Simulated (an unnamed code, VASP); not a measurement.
# ZnSe (Stilleite) in two plane-wave programs

Wanted: the spread between two codes on one cell, functional and k mesh. The cell is taken from a series of runs on this material, whose earlier steps may have relaxed, scaled, displaced or heated it; both programs get it as it stands.

Main program and level: unnamed code; plane waves, with VASP 6.6.1 beside it; LDA.

## 1. Starting point

Symmetry: F-43m, No. 216, cubic system. Conventional cell: a = 5.566 Å, b = 5.566 Å, c = 5.566 Å, α = 90.00°, β = 90.00°, γ = 90.00°. Nearest to Zn lie 4 Se at 2.41 Å. Nearest to Se lie 4 Zn at 2.41 Å. Farther neighbours and most contacts between anions are not listed.

## 2. VASP: zone-centre phonons, LDA

Second derivatives magnify differences that forces hide, and they need a tight electronic threshold.

Lines of VASP's logs that name or quote its potential files are left out.

Contents of INCAR:

```
SYSTEM = ZnSe
PREC = Accurate
ENCUT = 500
EDIFF = 1E-08
NELM = 120
ISMEAR = 0
SIGMA = 0.01
LREAL = .FALSE.
ALGO = Normal
GGA = PW92
NBANDS = 15
LORBIT = 11
LWAVE = .FALSE.
LCHARG = .FALSE.
ISIF = 2
IBRION = 8
LEPSILON = .TRUE.
LASPH = .TRUE.
GGA_COMPAT = .FALSE.
EFERMI = MIDGAP
KPAR = 2
```

Contents of POSCAR:

```
ZnSe
1.0
   -2.7831045660      0.0000000000      2.7831045660
    0.0000000000      2.7831045660      2.7831045660
   -2.7831045660      2.7831045660      0.0000000000
Zn Se
1 1
Direct
    0.0000000000      0.0000000000      0.0000000000
    0.2500000000      0.2500000000      0.2500000000
```

Contents of KPOINTS:

```
Automatic mesh
0
Gamma
12 12 12
0 0 0
```

PAW data sets: Zn and Se (LDA family, release 64).

The run is started by

```console
$ mpirun -np 2 vasp_std
```

Log:

```text
[banner, memory and clock lines left out]
running    2 mpi-ranks, on    1 nodes
 distrk:  each k-point on    1 cores,    2 groups
 distr:  one band on    1 cores,    1 groups

 POSCAR found type information on POSCAR ZnSe
 POSCAR found :  2 types and       2 ions
|                                                                             |
|               ----> ADVICE to this user running VASP <----                  |
|                                                                             |
|     You enforced a specific xc type in the INCAR file but a different       |
|     [... a line on the potential file left out ...]
|     I HOPE YOU KNOW WHAT YOU ARE DOING!                                     |
|                                                                             |

 LDA part: xc-table for (Slater(with rela. corr.)+PW92), standard interpolation
 POSCAR, INCAR and KPOINTS ok, starting setup
 FFT: planning ... GRIDC
 FFT: planning ... GRID_SOFT
 FFT: planning ... GRID
 WAVECAR not read
 entering main loop
       N       E                     dE             d eps       ncg     rms          rms(c)
DAV:   1     0.846736423866E+02    0.84674E+02   -0.86991E+03  2160   0.136E+03
DAV:   2    -0.218323770757E+01   -0.86857E+02   -0.82301E+02  2335   0.257E+02
DAV:   3    -0.763085917759E+01   -0.54476E+01   -0.54221E+01  2643   0.633E+01
DAV:   4    -0.768098187130E+01   -0.50123E-01   -0.50108E-01  2552   0.640E+00
DAV:   5    -0.768123835706E+01   -0.25649E-03   -0.25648E-03  2783   0.423E-01    0.530E+00
DAV:   6    -0.740027099780E+01    0.28097E+00   -0.59008E-01  3090   0.272E+01    0.399E+00
DAV:   7    -0.737375911412E+01    0.26512E-01   -0.16442E-01  2510   0.411E+00    0.165E+00
DAV:   8    -0.736937635680E+01    0.43828E-02   -0.35970E-03  3194   0.849E-01    0.430E-01
DAV:   9    -0.736881217220E+01    0.56418E-03   -0.96758E-04  2552   0.259E-01    0.580E-02
DAV:  10    -0.736882939738E+01   -0.17225E-04   -0.11608E-04  2687   0.115E-01    0.183E-02
DAV:  11    -0.736882253320E+01    0.68642E-05   -0.15001E-05  3275   0.636E-02    0.469E-03
DAV:  12    -0.736882256470E+01   -0.31500E-07   -0.24889E-06  2552   0.118E-02    0.118E-03
DAV:  13    -0.736882258756E+01   -0.22863E-07   -0.91542E-08  2741   0.265E-03    0.471E-04
DAV:  14    -0.736882258837E+01   -0.81445E-09   -0.68099E-10  1514   0.471E-04
   1 F= -.73688226E+01 E0= -.73688226E+01  d E =0.000000E+00
 Linear response reoptimize wavefunctions to high precision
DAV:   1    -0.736882258759E+01    0.78171E-09   -0.12119E-09  1913   0.659E-04
DAV:   2    -0.736882258763E+01   -0.40018E-10   -0.38345E-10  1339   0.145E-04
 Linear response G [H, r] |phi>, progress :
  Direction:   1
       N       E                     dE             d eps       ncg     rms
RMM:   1    -0.543132986914E+02   -0.54313E+02    0.13582E+02  3541   0.677E+01
RMM:   2    -0.570755222094E+02   -0.27622E+01   -0.91707E+00  3642   0.223E+01
RMM:   3    -0.571550026417E+02   -0.79480E-01   -0.36198E-01  3837   0.453E+00
RMM:   4    -0.571629584567E+02   -0.79558E-02   -0.49094E-02  4054   0.928E-01
RMM:   5    -0.571606229574E+02    0.23355E-02   -0.35997E-03  4080   0.243E-01
RMM:   6    -0.571607513466E+02   -0.12839E-03   -0.25277E-03  4190   0.695E-02
RMM:   7    -0.571605946531E+02    0.15669E-03   -0.73309E-04  4145   0.231E-02
RMM:   8    -0.571605678713E+02    0.26782E-04   -0.46546E-04  3682   0.884E-03
RMM:   9    -0.571605072563E+02    0.60615E-04   -0.58126E-04  3323   0.406E-03
RMM:  10    -0.571605421834E+02   -0.34927E-04   -0.13831E-03  3090   0.247E-03
RMM:  11    -0.571605391226E+02    0.30608E-05   -0.13541E-03  2698   0.188E-03
RMM:  12    -0.571605400126E+02   -0.88999E-06   -0.14834E-03  2481   0.171E-03
RMM:  13    -0.571605395805E+02    0.43211E-06   -0.13581E-03  2296   0.165E-03
RMM:  14    -0.571605358157E+02    0.37648E-05   -0.13980E-03  2157   0.161E-03
RMM:  15    -0.571605134951E+02    0.22321E-04   -0.90069E-04  2039   0.165E-03
 Linear response G [H, r] |phi>, progress :
  Direction:   2
       N       E                     dE             d eps       ncg     rms
RMM:   1    -0.530248059438E+02   -0.53025E+02    0.16881E+02  3560   0.695E+01
RMM:   2    -0.547337904365E+02   -0.17090E+01   -0.99356E+00  3683   0.237E+01
RMM:   3    -0.548738617458E+02   -0.14007E+00   -0.44807E-01  3860   0.500E+00
RMM:   4    -0.548843865563E+02   -0.10525E-01   -0.50573E-02  4046   0.989E-01
RMM:   5    -0.548821082563E+02    0.22783E-02   -0.35495E-03  4122   0.256E-01
RMM:   6    -0.548822512973E+02   -0.14304E-03   -0.24947E-03  4212   0.721E-02
RMM:   7    -0.548820951485E+02    0.15615E-03   -0.69460E-04  4184   0.236E-02
RMM:   8    -0.548820674492E+02    0.27699E-04   -0.42816E-04  3715   0.889E-03
RMM:   9    -0.548820105213E+02    0.56928E-04    0.91663E-05  3343   0.406E-03
[...]
RMM:  12    -0.439137692793E+02    0.71466E-06   -0.18595E-04  2419   0.148E-03
RMM:  13    -0.439137697979E+02   -0.51862E-06   -0.25606E-04  2194   0.139E-03
RMM:  14    -0.439137695917E+02    0.20625E-06   -0.14944E-04  1996   0.139E-03
RMM:  15    -0.439137694736E+02    0.11803E-06   -0.23128E-04  1844   0.137E-03
 Linear response to external field (no local field effect), progress :
  Direction:   1
       N       E                     dE             d eps       ncg     rms          rms(c)
[...]
RMM:   1    -0.774581734345E+00   -0.77458E+00   -0.31528E+00 11537   0.363E+00
RMM:   2    -0.837559309706E+00   -0.62978E-01   -0.13717E-02 14725   0.695E-01    0.138E+00
RMM:   3    -0.798442909977E+00    0.39116E-01   -0.23891E-02 14266   0.852E-01    0.741E-01
RMM:   4    -0.811721536238E+00   -0.13279E-01   -0.27015E-02 14826   0.872E-01    0.140E-01
RMM:   5    -0.819299113324E+00   -0.75776E-02   -0.12288E-03 14777   0.184E-01    0.283E-02
RMM:   6    -0.820054391077E+00   -0.75528E-03   -0.62014E-05 14189   0.456E-02    0.154E-02
RMM:   7    -0.820293524188E+00   -0.23913E-03   -0.10166E-05 14947   0.131E-02    0.119E-03
RMM:   8    -0.820307346153E+00   -0.13822E-04   -0.44493E-07 14676   0.259E-03    0.815E-04
RMM:   9    -0.820305345835E+00    0.20003E-05   -0.40123E-07 15403   0.902E-04    0.852E-05
RMM:  10    -0.820307285850E+00   -0.19400E-05    0.93247E-08 12294   0.253E-04    0.448E-05
RMM:  11    -0.820307932530E+00   -0.64668E-06   -0.60400E-08 11054   0.126E-04    0.986E-06
 change of polarisation eV/A/(eV/A) component  1 :     1.552    -0.306    -0.179
 dielectric tensor                  component  1 :     7.515    -1.286    -0.753
 Linear response to external field, progress :
  Direction:   2
       N       E                     dE             d eps       ncg     rms          rms(c)
RMM:   1    -0.774580675625E+00   -0.77458E+00   -0.31528E+00 11536   0.363E+00
RMM:   2    -0.837557859120E+00   -0.62977E-01   -0.13690E-02 14722   0.695E-01    0.138E+00
RMM:   3    -0.798442522835E+00    0.39115E-01   -0.23857E-02 14264   0.852E-01    0.741E-01
RMM:   4    -0.811711167458E+00   -0.13269E-01   -0.26875E-02 14822   0.872E-01    0.140E-01
RMM:   5    -0.819292319510E+00   -0.75812E-02   -0.11780E-03 14783   0.184E-01    0.284E-02
RMM:   6    -0.820053294895E+00   -0.76098E-03   -0.43187E-05 14196   0.455E-02    0.154E-02
RMM:   7    -0.820293871191E+00   -0.24058E-03   -0.60303E-06 14944   0.130E-02    0.119E-03
RMM:   8    -0.820307727756E+00   -0.13857E-04    0.81796E-07 14675   0.257E-03    0.814E-04
RMM:   9    -0.820305867967E+00    0.18598E-05   -0.98734E-08 15418   0.899E-04    0.847E-05
RMM:  10    -0.820307819102E+00   -0.19511E-05    0.19839E-07 12325   0.252E-04    0.445E-05
RMM:  11    -0.820308477217E+00   -0.65811E-06    0.76749E-09 11122   0.127E-04    0.992E-06
 change of polarisation eV/A/(eV/A) component  2 :    -0.354     1.552     0.200
 dielectric tensor                  component  2 :    -1.484     7.515     0.841
 Linear response to external field, progress :
  Direction:   3
       N       E                     dE             d eps       ncg     rms          rms(c)
RMM:   1    -0.774821021025E+00   -0.77482E+00   -0.31552E+00 11537   0.363E+00
RMM:   2    -0.837570793648E+00   -0.62750E-01   -0.13768E-02 14723   0.695E-01    0.138E+00
RMM:   3    -0.798446160410E+00    0.39125E-01   -0.23871E-02 14267   0.852E-01    0.741E-01
RMM:   4    -0.811723124725E+00   -0.13277E-01   -0.26973E-02 14822   0.872E-01    0.140E-01
RMM:   5    -0.819295549769E+00   -0.75724E-02   -0.12275E-03 14783   0.184E-01    0.284E-02
RMM:   6    -0.820055598718E+00   -0.76005E-03   -0.62851E-05 14194   0.456E-02    0.154E-02
RMM:   7    -0.820293585064E+00   -0.23799E-03   -0.10112E-05 14944   0.131E-02    0.119E-03
RMM:   8    -0.820307267260E+00   -0.13682E-04   -0.42007E-07 14688   0.258E-03    0.813E-04
RMM:   9    -0.820305319089E+00    0.19482E-05   -0.40384E-07 15397   0.901E-04    0.847E-05
RMM:  10    -0.820307241367E+00   -0.19223E-05    0.95691E-08 12277   0.252E-04    0.448E-05
RMM:  11    -0.820307903893E+00   -0.66253E-06   -0.59468E-08 11102   0.126E-04    0.993E-06
 change of polarisation eV/A/(eV/A) component  3 :    -0.302     0.252     1.552
 dielectric tensor                  component  3 :    -1.269     1.057     7.515
 Linear response DOF=           2
 Linear response progress:
  Degree of freedom:   1/  2
       N       E                     dE             d eps       ncg     rms          rms(c)
RMM:   1    -0.212917161101E+00   -0.21292E+00   -0.83686E-03 11750   0.207E+00
RMM:   2    -0.211095898729E+00    0.18213E-02   -0.25559E-03 13376   0.386E-01    0.898E-02
RMM:   3    -0.210857383588E+00    0.23852E-03   -0.32706E-05 15153   0.482E-02    0.540E-02
RMM:   4    -0.210570941523E+00    0.28644E-03   -0.16392E-05 15632   0.284E-02    0.272E-03
RMM:   5    -0.210588883213E+00   -0.17942E-04   -0.16514E-07 16101   0.536E-03    0.761E-04
RMM:   6    -0.210587204852E+00    0.16784E-05   -0.18917E-07 16387   0.104E-03    0.328E-04
RMM:   7    -0.210586914819E+00    0.29003E-06   -0.32938E-08 16143   0.349E-04    0.346E-05
RMM:   8    -0.210586611995E+00    0.30282E-06   -0.39482E-08 16158   0.142E-04    0.112E-05
RMM:   9    -0.210586617717E+00   -0.57225E-08   -0.15524E-08 16701   0.821E-05    0.453E-06
 first order change of Fermi-energy  -0.39942E+00
 force on displaced ion       1 direction 1 :  -6.304   0.000   0.000
 Born effective charge ion    1 direction 1 :   1.968   0.000   0.000
 Linear response progress:
  Degree of freedom:   2/  2
       N       E                     dE             d eps       ncg     rms          rms(c)
RMM:   1    -0.825475066033E-01   -0.82548E-01    0.10559E-01 20167   0.177E+00
RMM:   2    -0.819748921908E-01    0.57261E-03   -0.32670E-03 13322   0.505E-01    0.122E-01
RMM:   3    -0.821452284077E-01   -0.17034E-03   -0.17952E-04 14757   0.104E-01    0.667E-02
RMM:   4    -0.824410697897E-01   -0.29584E-03   -0.35531E-05 14935   0.453E-02    0.823E-03
RMM:   5    -0.824479705633E-01   -0.69008E-05   -0.86508E-08 15063   0.889E-03    0.395E-03
RMM:   6    -0.824389968402E-01    0.89737E-05    0.35944E-07 14960   0.232E-03    0.171E-03
RMM:   7    -0.824347943467E-01    0.42025E-05   -0.68772E-08 15036   0.887E-04    0.316E-04
RMM:   8    -0.824367549010E-01   -0.19606E-05    0.45794E-08 15478   0.298E-04    0.439E-05
RMM:   9    -0.824369207291E-01   -0.16583E-06    0.18124E-08 15672   0.106E-04    0.125E-05
RMM:  10    -0.824368207817E-01    0.99947E-07    0.29476E-08 15726   0.407E-05    0.378E-06
RMM:  11    -0.824368315330E-01   -0.10751E-07    0.26755E-08 13820   0.268E-05    0.199E-06
RMM:  12    -0.824368363942E-01   -0.48612E-08    0.17745E-08  8751   0.224E-05    0.211E-07
 first order change of Fermi-energy   0.39877E+00
 force on displaced ion       2 direction 1 :  -6.381  -0.000  -0.000
 Born effective charge ion    2 direction 1 :  -1.973   0.000   0.000
 Born effective charges drift removed
 Linear response finished
```

Parts of OUTCAR (step 2):

```text
ion  position               nearest neighbor table
   1  0.000  0.000  0.000-   2 2.41   2 2.41   2 2.41   2 2.41
   2  0.250  0.250  0.250-   1 2.41   1 2.41   1 2.41   1 2.41

  LATTYP: Found a face centered cubic cell.
 ALAT       =     5.5662091320

 Subroutine GETGRP returns: Found 24 space group operations
 (whereof 24 operations were pure point group operations)

The static configuration has the point symmetry T_d .

 Found     72 irreducible k-points:

   k-points           NKPTS =     72   k-points in BZ     NKDIM =     72   number of bands    NBANDS=     15

   dimension x,y,z NGX =    30 NGY =   30 NGZ =   30
   dimension x,y,z NGXF=    60 NGYF=   60 NGZF=   60

   ENCUT  =  500.0 eV  36.75 Ry    6.06 a.u.   7.18  7.18  7.18*2*pi/ulx,y,z

   NELECT =      18.0000    total number of electrons

 k-points in reciprocal lattice and weights: Automatic mesh
   0.00000000  0.00000000  0.00000000       0.001
   0.08333333  0.00000000  0.00000000       0.005
   0.16666667  0.00000000  0.00000000       0.005
   0.25000000  0.00000000  0.00000000       0.005
   0.33333333  0.00000000  0.00000000       0.005
   0.41666667  0.00000000  0.00000000       0.005
   0.50000000  0.00000000  0.00000000       0.002
   0.08333333  0.08333333  0.00000000       0.003
   0.16666667  0.08333333  0.00000000       0.014
[...]
-0.33333333  0.50000000  0.16666667       0.007
  -0.25000000  0.50000000  0.25000000       0.003

 average (electrostatic) potential at core
       1 -37.8622       2 -61.8067

  Total        0.1014824      0.1014824      0.1014824     -0.0000000     -0.0000000     -0.0000000
  in kB        3.7712267      3.7712267      3.7712267     -0.0000000     -0.0000000     -0.0000000
  external PRESSURE =       3.7712267 kB  Pullay stress =       0.0000000 kB

  energy-cutoff  :      500.00
  volume of cell :       43.11
      direct lattice vectors                 reciprocal lattice vectors
    -2.783104566  0.000000000  2.783104566    -0.179655485 -0.179655485  0.179655485
     0.000000000  2.783104566  2.783104566     0.179655485  0.179655485  0.179655485
    -2.783104566  2.783104566  0.000000000    -0.179655485  0.179655485 -0.179655485

 POSITION                                       TOTAL-FORCE (eV/Angst)
 -----------------------------------------------------------------------------------
      0.00000      0.00000      0.00000         0.000000     -0.000000     -0.000000
     -1.39155      1.39155      1.39155        -0.000000      0.000000      0.000000
 -----------------------------------------------------------------------------------
    total drift:                                0.000000     -0.000000      0.000000

 MACROSCOPIC STATIC DIELECTRIC TENSOR (including local field effects in DFT)
 ------------------------------------------------------
           7.514786    -0.000000    -0.000000
           0.000000     7.514786    -0.000000
          -0.000000     0.000000     7.514786
 ------------------------------------------------------

 PIEZOELECTRIC TENSOR (including local field effects)  for field in x, y, z        (C/m^2)
          XX          YY          ZZ          XY          YZ          ZX
  --------------------------------------------------------------------------------
  x    -0.00000    -0.00000    -0.00000     0.00000     0.68514     0.00000
  y    -0.00000     0.00000    -0.00000     0.00000     0.00000     0.68514
  z     0.00000    -0.00000    -0.00000     0.68514     0.00000     0.00000

 BORN EFFECTIVE CHARGES (including local field effects) (in |e|, cummulative output)
 ---------------------------------------------------------------------------------
 ion    1
    1     1.96963     0.00000     0.00000
    2    -0.00000     1.96963    -0.00000
    3     0.00000     0.00000     1.96963
 ion    2
    1    -1.96963     0.00000    -0.00000
    2     0.00000    -1.96963     0.00000
    3    -0.00000    -0.00000    -1.96963

 Eigenvectors and eigenvalues of the dynamical matrix
 ----------------------------------------------------

   1 f  =    6.581281 THz    41.351411 2PiTHz  219.527921 cm-1    27.217981 meV
             X         Y         Z           dx          dy          dz
      0.000000  0.000000  0.000000     0.737562   -0.000000    0.000000
     -1.391552  1.391552  1.391552    -0.675280   -0.000000    0.000000

   2 f  =    6.581281 THz    41.351411 2PiTHz  219.527921 cm-1    27.217981 meV
             X         Y         Z           dx          dy          dz
      0.000000  0.000000  0.000000    -0.000000    0.737562   -0.000000
     -1.391552  1.391552  1.391552     0.000000   -0.675280   -0.000000

   3 f  =    6.581281 THz    41.351411 2PiTHz  219.527921 cm-1    27.217981 meV
             X         Y         Z           dx          dy          dz
      0.000000  0.000000  0.000000     0.000000    0.000000    0.737562
     -1.391552  1.391552  1.391552     0.000000    0.000000   -0.675280

   4 f/i=    0.019871 THz     0.124850 2PiTHz    0.662809 cm-1     0.082178 meV
             X         Y         Z           dx          dy          dz
      0.000000  0.000000  0.000000     0.171605    0.628064   -0.179139
     -1.391552  1.391552  1.391552     0.187432    0.685991   -0.195661

   5 f/i=    0.019871 THz     0.124850 2PiTHz    0.662809 cm-1     0.082178 meV
             X         Y         Z           dx          dy          dz
      0.000000  0.000000  0.000000     0.653106   -0.164292    0.049629
     -1.391552  1.391552  1.391552     0.713343   -0.179445    0.054206

   6 f/i=    0.019871 THz     0.124850 2PiTHz    0.662809 cm-1     0.082178 meV
             X         Y         Z           dx          dy          dz
      0.000000  0.000000  0.000000    -0.002575    0.185868    0.649191
     -1.391552  1.391552  1.391552    -0.002813    0.203011    0.709067

 MACROSCOPIC STATIC DIELECTRIC TENSOR IONIC CONTRIBUTION
 ------------------------------------------------------
           2.567107    -0.000000     0.000000
          -0.000000     2.567107     0.000000
           0.000000     0.000000     2.567107
 ------------------------------------------------------

 ELASTIC MODULI CONTR FROM IONIC RELAXATION (kBar)
 Direction    XX          YY          ZZ          XY          YZ          ZX
 --------------------------------------------------------------------------------
 XX          -0.0000     -0.0000     -0.0000     -0.0000     -0.0000     -0.0000
 YY          -0.0000     -0.0000     -0.0000     -0.0000     -0.0000     -0.0000
 ZZ          -0.0000     -0.0000     -0.0000     -0.0000     -0.0000     -0.0000
 XY          -0.0000     -0.0000     -0.0000   -231.7186      0.0000      0.0000
 YZ          -0.0000     -0.0000     -0.0000      0.0000   -231.7186      0.0000
 ZX          -0.0000     -0.0000     -0.0000      0.0000      0.0000   -231.7186
 --------------------------------------------------------------------------------

 PIEZOELECTRIC TENSOR IONIC CONTR  for field in x, y, z        (C/m^2)
          XX          YY          ZZ          XY          YZ          ZX
  --------------------------------------------------------------------------------
  x    -0.00000    -0.00000    -0.00000    -0.00000    -0.72573     0.00000
  y    -0.00000    -0.00000    -0.00000     0.00000     0.00000    -0.72573
  z    -0.00000    -0.00000    -0.00000    -0.72573    -0.00000    -0.00000
```

(Continued in part 2 of 2.)

[Lines on the potential files, build, host, timing and source positions are cut from VASP's logs without a mark.]

[Logs are printed without paths, hosts, clocks, repeated set-up lines and the standing remarks that a program may print on its own settings, such as how far it seeks lower states.]

[Hosts, paths, dates, database ids (printed as entryN), source tags and the programs' standing remarks are cut or masked in the printed files.]

[VASP runs that did not converge can be left out without a line of their own.]
